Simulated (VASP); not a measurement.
# Gap, carriers and strain in HfO2, part 2 of 8

Wanted: where the band edges of HfO2 lie, how heavy the carriers are and how strain moves the gap. The start is a cell from a database of measured crystal structures.

VASP 6.6.1, plane waves and PAW; the level of theory is named at each step.

So far, least gap on mesh and path (eV): step 3 (bands on a dense mesh) 3.52.

## 4. Effective masses

Level of this step: LDA; plane waves and PAW (Hf_pv, O) (VASP).

Masses follow from the curvature at each edge; two step lengths test the parabola and the numerical noise.

Input file INCAR:

```
SYSTEM = HfO2
PREC = Accurate
ENCUT = 520
EDIFF = 1E-08
NELM = 100
ISMEAR = 0
SIGMA = 0.02
LREAL = .FALSE.
ALGO = Normal
GGA = CA
NBANDS = 17
LORBIT = 11
LWAVE = .FALSE.
LCHARG = .FALSE.
KPAR = 4
```

Input file POSCAR:

```
HfO2
1.0
    0.0000000000      2.5575000000      2.5575000000
    2.5575000000      0.0000000000      2.5575000000
    2.5575000000      2.5575000000      0.0000000000
Hf O
1 2
Direct
    0.0000000000      0.0000000000      0.0000000000
    0.2500000000      0.2500000000      0.2500000000
    0.7500000000      0.7500000000      0.7500000000
```

Input file KPOINTS:

```
Automatic mesh
0
Gamma
10 10 10
0 0 0
```

Input file KPOINTS_OPT:

```
points round the band edges
26
Reciprocal
  0.5000000000   0.0000000000   0.5000000000 1
  0.5000000000   0.5000000000   0.0000000000 1
  0.5000000000  -0.0032563101   0.4967436899 1
  0.5000000000   0.0032563101   0.5032563101 1
  0.4967436899   0.0000000000   0.4967436899 1
  0.5032563101   0.0000000000   0.5032563101 1
  0.4967436899  -0.0032563101   0.5000000000 1
  0.5032563101   0.0032563101   0.5000000000 1
  0.5000000000  -0.0122111630   0.4877888370 1
  0.5000000000   0.0122111630   0.5122111630 1
  0.4877888370   0.0000000000   0.4877888370 1
  0.5122111630   0.0000000000   0.5122111630 1
  0.4877888370  -0.0122111630   0.5000000000 1
  0.5122111630   0.0122111630   0.5000000000 1
  0.5000000000   0.4967436899  -0.0032563101 1
  0.5000000000   0.5032563101   0.0032563101 1
  0.4967436899   0.5000000000  -0.0032563101 1
  0.5032563101   0.5000000000   0.0032563101 1
  0.4967436899   0.4967436899   0.0000000000 1
  0.5032563101   0.5032563101   0.0000000000 1
  0.5000000000   0.4877888370  -0.0122111630 1
  0.5000000000   0.5122111630   0.0122111630 1
  0.4877888370   0.5000000000  -0.0122111630 1
  0.5122111630   0.5000000000   0.0122111630 1
  0.4877888370   0.4877888370   0.0000000000 1
  0.5122111630   0.5122111630   0.0000000000 1
```

The projector-augmented-wave data sets are Hf_pv and O (LDA family, release 64).

Run with:

```
$ mpirun -np 4 vasp_std
```

Log:

```text
[... set-up lines as in an earlier step ...]
 entering main loop
       N       E                     dE             d eps       ncg     rms          rms(c)
[... 11 cycles as in an earlier step ...]
DAV:  12    -0.329105190617E+02   -0.99055E-06   -0.95380E-06  2065   0.233E-02    0.281E-02
DAV:  13    -0.329105190861E+02   -0.24432E-07   -0.23393E-07  2035   0.438E-03    0.470E-03
DAV:  14    -0.329105190901E+02   -0.40056E-08   -0.81528E-09  1523   0.886E-04
   1 F= -.32910519E+02 E0= -.32910519E+02  d E =-.561473E-26
 Start KPOINTS_OPT (optional k-point list driver)
k-point batch [1-26\26]
       N       E                     dE             ncg
DAV:   1    -0.109865763953E+04   -0.25258E+05      884
DAV:   2    -0.408730305777E+04   -0.29886E+04     1176
DAV:   3    -0.418261486782E+04   -0.95312E+02     1028
DAV:   4    -0.418335398895E+04   -0.73912E+00     1086
DAV:   5    -0.418336150438E+04   -0.75154E-02     1021
DAV:   6    -0.418336167571E+04   -0.17133E-03     1103
DAV:   7    -0.418336168120E+04   -0.54918E-05     1020
DAV:   8    -0.418336168136E+04   -0.15803E-06     1128
DAV:   9    -0.418336168137E+04   -0.64883E-08      640
```

The job ended after 4.8 s (4 MPI ranks of Intel Xeon 6975P-C (Granite Rapids), shared host; peak memory 0.66 GiB; 17 s of CPU time).

Parts of OUTCAR (step 4):

```text
The static configuration has the point symmetry O_h .

 Found     47 irreducible k-points:

   NELECT =      22.0000    total number of electrons

 E-fermi :   3.9650

 k-point     2 :       0.1000    0.0000    0.0000
  band No.  band energies     occupation
    ...
      7      -1.3266      2.00000
      8      -1.1563      2.00000
      9       2.9146      2.00000
     10       3.0320      2.00000
     11       3.0320      2.00000
     12       7.6391      0.00000
     13       7.6391      0.00000
     14       9.7164      0.00000
     15      13.3941      0.00000
     16      13.6886      0.00000
    ...

 k-point     3 :       0.2000    0.0000    0.0000
  band No.  band energies     occupation
    ...
      7      -1.0719      2.00000
      8      -0.4778      2.00000
      9       2.2284      2.00000
     10       2.6239      2.00000
     11       2.6239      2.00000
     12       8.0113      0.00000
     13       8.0113      0.00000
     14      10.4594      0.00000
     15      12.6622      0.00000
     16      13.3208      0.00000
    ...

  Total       -4.0320269     -4.0320269     -4.0320269     -0.0000000      0.0000000     -0.0000000
  in kB     -193.0887970   -193.0887970   -193.0887970     -0.0000000      0.0000000     -0.0000000
  external PRESSURE =    -193.0887970 kB  Pullay stress =       0.0000000 kB

  FREE ENERGIE OF THE ION-ELECTRON SYSTEM (eV)
  ---------------------------------------------------
  free  energy   TOTEN  =       -32.9105190901 eV

  energy  without entropy=      -32.9105190901  energy(sigma->0) =      -32.91051909

[... 12 parts as in an earlier step ...]

[... 3 further parts left out ...]
```

Numbers from this step:

```
SCF cycles           : 14
bands                : 17
irreducible k-points : 47
Fermi energy         : 3.965 eV
```

Central differences; holes have negative curvature. Effective masses along the Cartesian axes:

| edge | band from the gap | direction | step (Å⁻¹) | mass (electron masses) |
| --- | --- | --- | --- | --- |
| VBM | -1 | x | 0.008 | -3.139 |
| VBM | -1 | y | 0.008 | -0.2822 |
| VBM | -1 | z | 0.008 | -3.139 |
| VBM | -1 | x | 0.03 | -3.144 |
| VBM | -1 | y | 0.03 | -0.2828 |
| VBM | -1 | z | 0.03 | -3.144 |
| CBM | 1 | x | 0.008 | 0.714 |
| CBM | 1 | y | 0.008 | 0.714 |
| CBM | 1 | z | 0.008 | 1.191 |
| CBM | 1 | x | 0.03 | 0.7153 |
| CBM | 1 | y | 0.03 | 0.7153 |
| CBM | 1 | z | 0.03 | 1.193 |

The run ends at a pressure of -19.31 GPa.

## 5. Bands with spin-orbit coupling

This step: LDA, spin-orbit coupling; plane waves and PAW (Hf_pv, O) (VASP 6.6.1).

Spin-orbit coupling can split and shift the band edges, more so for heavy elements, so the bands are solved again with spinors.

Input file INCAR:

```
SYSTEM = HfO2
PREC = Accurate
ENCUT = 520
EDIFF = 1E-06
NELM = 100
ISMEAR = 0
SIGMA = 0.02
LREAL = .FALSE.
ALGO = Normal
GGA = CA
LNONCOLLINEAR = .TRUE.
MAGMOM = 0 0 0 0 0 0 0 0 0
NBANDS = 34
GGA_COMPAT = .FALSE.
LASPH = .TRUE.
LSORBIT = .TRUE.
LMAXMIX = 4
LORBIT = 11
LWAVE = .FALSE.
LCHARG = .FALSE.
KPAR = 4
ISIF = 2
```

POSCAR is that of step 4.

KPOINTS is that of step 4.

Input file KPOINTS_OPT:

```
Line mode
16
Line-mode
Reciprocal
  0.00000000   0.00000000   0.00000000 GAMMA
  0.50000000   0.00000000   0.50000000 X

  0.50000000   0.00000000   0.50000000 X
  0.50000000   0.25000000   0.75000000 W

  0.50000000   0.25000000   0.75000000 W
  0.37500000   0.37500000   0.75000000 K

  0.37500000   0.37500000   0.75000000 K
  0.00000000   0.00000000   0.00000000 GAMMA

  0.00000000   0.00000000   0.00000000 GAMMA
  0.50000000   0.50000000   0.50000000 L

  0.50000000   0.50000000   0.50000000 L
  0.62500000   0.25000000   0.62500000 U

  0.62500000   0.25000000   0.62500000 U
  0.50000000   0.25000000   0.75000000 W

  0.50000000   0.25000000   0.75000000 W
  0.50000000   0.50000000   0.50000000 L

  0.50000000   0.50000000   0.50000000 L
  0.37500000   0.37500000   0.75000000 K

  0.62500000   0.25000000   0.62500000 U
  0.50000000   0.00000000   0.50000000 X
```

Run with:

```
$ mpirun -np 4 vasp_ncl
```

Log:

```text
[... set-up lines as in an earlier step ...]
 entering main loop
       N       E                     dE             d eps       ncg     rms          rms(c)
DAV:   1     0.110854631029E+03    0.11085E+03   -0.12167E+04  3196   0.128E+03
DAV:   2    -0.325243898403E+02   -0.14338E+03   -0.13740E+03  4110   0.333E+02
DAV:   3    -0.392237674022E+02   -0.66994E+01   -0.66629E+01  3880   0.625E+01
DAV:   4    -0.392813137866E+02   -0.57546E-01   -0.57510E-01  3938   0.635E+00
DAV:   5    -0.392819620632E+02   -0.64828E-03   -0.64814E-03  3828   0.615E-01    0.529E+01
DAV:   6    -0.338044565547E+02    0.54775E+01   -0.17405E+01  3306   0.343E+01    0.445E+01
DAV:   7    -0.336348633967E+02    0.16959E+00   -0.99742E-01  3662   0.806E+00    0.307E+01
DAV:   8    -0.335723391154E+02    0.62524E-01   -0.27567E-01  3250   0.479E+00    0.117E+01
DAV:   9    -0.335618133264E+02    0.10526E-01   -0.21416E-02  3758   0.119E+00    0.254E+00
DAV:  10    -0.335569376823E+02    0.48756E-02   -0.11368E-02  3264   0.943E-01    0.141E+00
DAV:  11    -0.335569130446E+02    0.24638E-04   -0.74785E-04  3940   0.214E-01    0.134E-01
DAV:  12    -0.335569147180E+02   -0.16734E-05   -0.14083E-05  3916   0.317E-02    0.382E-02
DAV:  13    -0.335569157285E+02   -0.10105E-05   -0.63231E-06  3412   0.217E-02    0.494E-02
DAV:  14    -0.335569154091E+02    0.31946E-06   -0.13321E-06  3290   0.103E-02
   1 F= -.33556915E+02 E0= -.33556915E+02  d E =-.150578E-35  mag=    -0.0000     0.0000    -0.0000
 Start KPOINTS_OPT (optional k-point list driver)
k-point batch [1-47\160]
       N       E                     dE             ncg
DAV:   1    -0.259605422047E+04   -0.35535E+05     3196
DAV:   2    -0.884112355904E+04   -0.62451E+04     3850
DAV:   3    -0.916679038417E+04   -0.32567E+03     3866
DAV:   4    -0.917113935531E+04   -0.43490E+01     3834
DAV:   5    -0.917121003552E+04   -0.70680E-01     4016
DAV:   6    -0.917121213512E+04   -0.20996E-02     4108
DAV:   7    -0.917121216184E+04   -0.26722E-04     3836
DAV:   8    -0.917121216272E+04   -0.88505E-06     2858
[...]
k-point batch [142-160\160]
       N       E                     dE             ncg
DAV:   1     0.202075417372E+05   -0.17434E+05     1292
DAV:   2     0.176311966043E+05   -0.25763E+04     1556
DAV:   3     0.174908326081E+05   -0.14036E+03     1536
DAV:   4     0.174889025569E+05   -0.19301E+01     1536
DAV:   5     0.174888660634E+05   -0.36494E-01     1628
DAV:   6     0.174888651116E+05   -0.95182E-03     1622
DAV:   7     0.174888650979E+05   -0.13745E-04     1554
DAV:   8     0.174888650974E+05   -0.42352E-06     1132
```

Wall time 39 s (4 MPI ranks); peak memory 1.2 GiB.

From OUTCAR (step 5):

```text
   k-points           NKPTS =     47   k-points in BZ     NKDIM =     47   number of bands    NBANDS=     34

   NELECT =      22.0000    total number of electrons

 E-fermi :   3.9893

 k-point     1 :       0.0000    0.0000    0.0000
  band No.  band energies     occupation
    ...
     18       3.1262      1.00000
     19       3.2698      1.00000
     20       3.2698      1.00000
     21       3.2698      1.00000
     22       3.2698      1.00000
     23       7.4183      0.00000
     24       7.4183      0.00000
     25       7.4183      0.00000
     26       7.4183      0.00000
     27       9.2997      0.00000
    ...

  Total       -4.0010674     -4.0010674     -4.0010674      0.0000000     -0.0000000     -0.0000000
  in kB     -191.6061869   -191.6061869   -191.6061869      0.0000000     -0.0000000     -0.0000000
  external PRESSURE =    -191.6061869 kB  Pullay stress =       0.0000000 kB

 POSITION                                       TOTAL-FORCE (eV/Angst)
 -----------------------------------------------------------------------------------
      0.00000      0.00000      0.00000         0.000000      0.000000      0.000000
      1.27875      1.27875      1.27875         0.000000      0.000000      0.000000
      3.83625      3.83625      3.83625        -0.000000     -0.000000     -0.000000
 -----------------------------------------------------------------------------------
    total drift:                                0.000000      0.000000      0.000000

  FREE ENERGIE OF THE ION-ELECTRON SYSTEM (eV)
  ---------------------------------------------------
  free  energy   TOTEN  =       -33.5569154091 eV

  energy  without entropy=      -33.5569154091  energy(sigma->0) =      -33.55691541

 Spin-Orbit-Coupling matrix elements
 Ion:    1  E_soc:     -1.2804761
 Ion:    2  E_soc:     -0.0005487
 Ion:    3  E_soc:     -0.0005487

 magnetization (x)
# of ion       s       p       d       tot
------------------------------------------
    1       -0.000   0.000   0.000  -0.000
    2        0.000  -0.000   0.000  -0.000
    3        0.000   0.000   0.000   0.000
--------------------------------------------------
tot         -0.000  -0.000   0.000  -0.000

 magnetization (y)
# of ion       s       p       d       tot
------------------------------------------
    1       -0.000   0.000   0.000  -0.000
    2        0.000  -0.000   0.000  -0.000
    3        0.000   0.000   0.000   0.000
--------------------------------------------------
tot         -0.000  -0.000   0.000  -0.000

 magnetization (z)
# of ion       s       p       d       tot
------------------------------------------
    1       -0.000   0.000   0.000  -0.000
    2        0.000  -0.000   0.000  -0.000
    3        0.000   0.000   0.000   0.000
--------------------------------------------------
tot         -0.000  -0.000   0.000  -0.000

[... 7 parts as in an earlier step ...]

[... 9 further parts left out ...]
```

LASPH is switched on together with spin-orbit coupling, so the change from the scalar run holds both.

This step gave:

```yaml
bands: 34
free_energy_toten: -33.56 eV
fermi_energy: 3.989 eV
pressure: -19.16 GPa
least_gap_on_mesh_and_path: 3.509 eV
least_direct_gap_on_mesh_and_path: 3.509 eV
valence_top_at_k: 0.5, 0.5, 0
```

The spin moment in the PAW sphere vanishes on all atoms.

On-site spin-orbit energy by atom:

| atom | on-site spin-orbit energy (eV) |
| --- | --- |
| Hf1 | -1.28 |
| O2 | 0.00 |
| O3 | 0.00 |

Electronic bands along the path, in eV, zero at the valence-band top; v1 is the highest filled band, c1 the lowest empty one:

| point | v4 | v3 | v2 | v1 | c1 | c2 | c3 | c4 |
| --- | --- | --- | --- | --- | --- | --- | --- | --- |
| Γ | -0.55 | -0.55 | -0.55 | -0.55 | 3.60 | 3.60 | 3.60 | 3.60 |
| 0.47 of the way | -0.70 | -0.70 | -0.58 | -0.58 | 4.21 | 4.21 | 4.21 | 4.21 |
| X | -1.48 | -1.48 | 0.00 | 0.00 | 3.51 | 3.51 | 5.10 | 5.10 |
| 0.53 of the way | -1.44 | -1.44 | -0.11 | -0.11 | 3.98 | 3.98 | 5.03 | 5.03 |
| W | -1.38 | -1.38 | -0.20 | -0.20 | 4.53 | 4.53 | 4.79 | 4.79 |
| 0.53 of the way | -1.32 | -1.32 | -0.29 | -0.29 | 4.22 | 4.22 | 4.97 | 4.97 |
| K | -1.29 | -1.29 | -0.33 | -0.33 | 4.03 | 4.03 | 5.06 | 5.06 |
| 0.53 of the way | -2.10 | -2.10 | -0.57 | -0.57 | 4.06 | 4.06 | 4.67 | 4.67 |
| Γ | -0.55 | -0.55 | -0.55 | -0.55 | 3.60 | 3.60 | 3.60 | 3.60 |
| 0.47 of the way | -1.38 | -1.38 | -1.27 | -1.27 | 4.20 | 4.20 | 4.32 | 4.32 |
| L | -1.89 | -1.89 | -1.69 | -1.69 | 4.17 | 4.17 | 4.41 | 4.41 |
| 0.53 of the way | -1.55 | -1.55 | -1.19 | -1.19 | 4.21 | 4.21 | 4.72 | 4.72 |
| U | -1.29 | -1.29 | -0.33 | -0.33 | 4.03 | 4.03 | 5.06 | 5.06 |
| 0.47 of the way | -1.32 | -1.32 | -0.29 | -0.29 | 4.22 | 4.22 | 4.97 | 4.97 |
| W | -1.38 | -1.38 | -0.20 | -0.20 | 4.53 | 4.53 | 4.79 | 4.79 |
| 0.47 of the way | -1.25 | -1.25 | -1.18 | -1.18 | 4.30 | 4.30 | 4.71 | 4.71 |
| L | -1.89 | -1.89 | -1.69 | -1.69 | 4.17 | 4.17 | 4.41 | 4.41 |
| 0.53 of the way | -1.55 | -1.55 | -1.19 | -1.19 | 4.21 | 4.21 | 4.72 | 4.72 |
| K | -1.29 | -1.29 | -0.33 | -0.33 | 4.03 | 4.03 | 5.06 | 5.06 |
| jump to U | -1.29 | -1.29 | -0.33 | -0.33 | 4.03 | 4.03 | 5.06 | 5.06 |
| 0.47 of the way | -1.44 | -1.44 | -0.08 | -0.08 | 3.75 | 3.75 | 5.08 | 5.08 |
| X | -1.48 | -1.48 | 0.00 | 0.00 | 3.51 | 3.51 | 5.10 | 5.10 |

Of the projections kept (Hf, O), the largest for each band there; the rest of the weight can lie on other orbitals:

| point | v4 | v3 | v2 | v1 | c1 | c2 | c3 | c4 |
| --- | --- | --- | --- | --- | --- | --- | --- | --- |
| Γ | O 0.95 | O 0.95 | O 0.95 | O 0.95 | Hf 1.00 | Hf 1.00 | Hf 1.00 | Hf 1.00 |
| X | O 0.76 | O 0.76 | O 1.00 | O 1.00 | Hf 0.83 | Hf 0.83 | Hf 0.99 | Hf 0.99 |
| W | O 0.74 | O 0.74 | O 1.00 | O 1.00 | Hf 0.72 | Hf 0.72 | Hf 0.97 | Hf 0.97 |
| K | O 0.79 | O 0.79 | O 0.97 | O 0.97 | Hf 0.80 | Hf 0.80 | Hf 0.93 | Hf 0.93 |
| Γ | O 0.95 | O 0.95 | O 0.95 | O 0.95 | Hf 1.00 | Hf 1.00 | Hf 1.00 | Hf 1.00 |
| L | O 0.85 | O 0.85 | O 0.87 | O 0.87 | Hf 0.97 | Hf 0.97 | Hf 0.96 | Hf 0.96 |

(Part 2 of 8 ends here.)

[Lines on the potential files, build, host, timing and source positions are cut from VASP's logs without a mark.]

[Logs are printed without paths, hosts, clocks, repeated set-up lines and the standing remarks that a program may print on its own settings, such as how far it seeks lower states.]

[Hosts, paths, dates, database ids (printed as entryN), source tags and the programs' standing remarks are cut or masked in the printed files.]

[In band tables of VASP the shares of atoms and orbitals are scaled to a sum of 1 inside the atoms' spheres.]
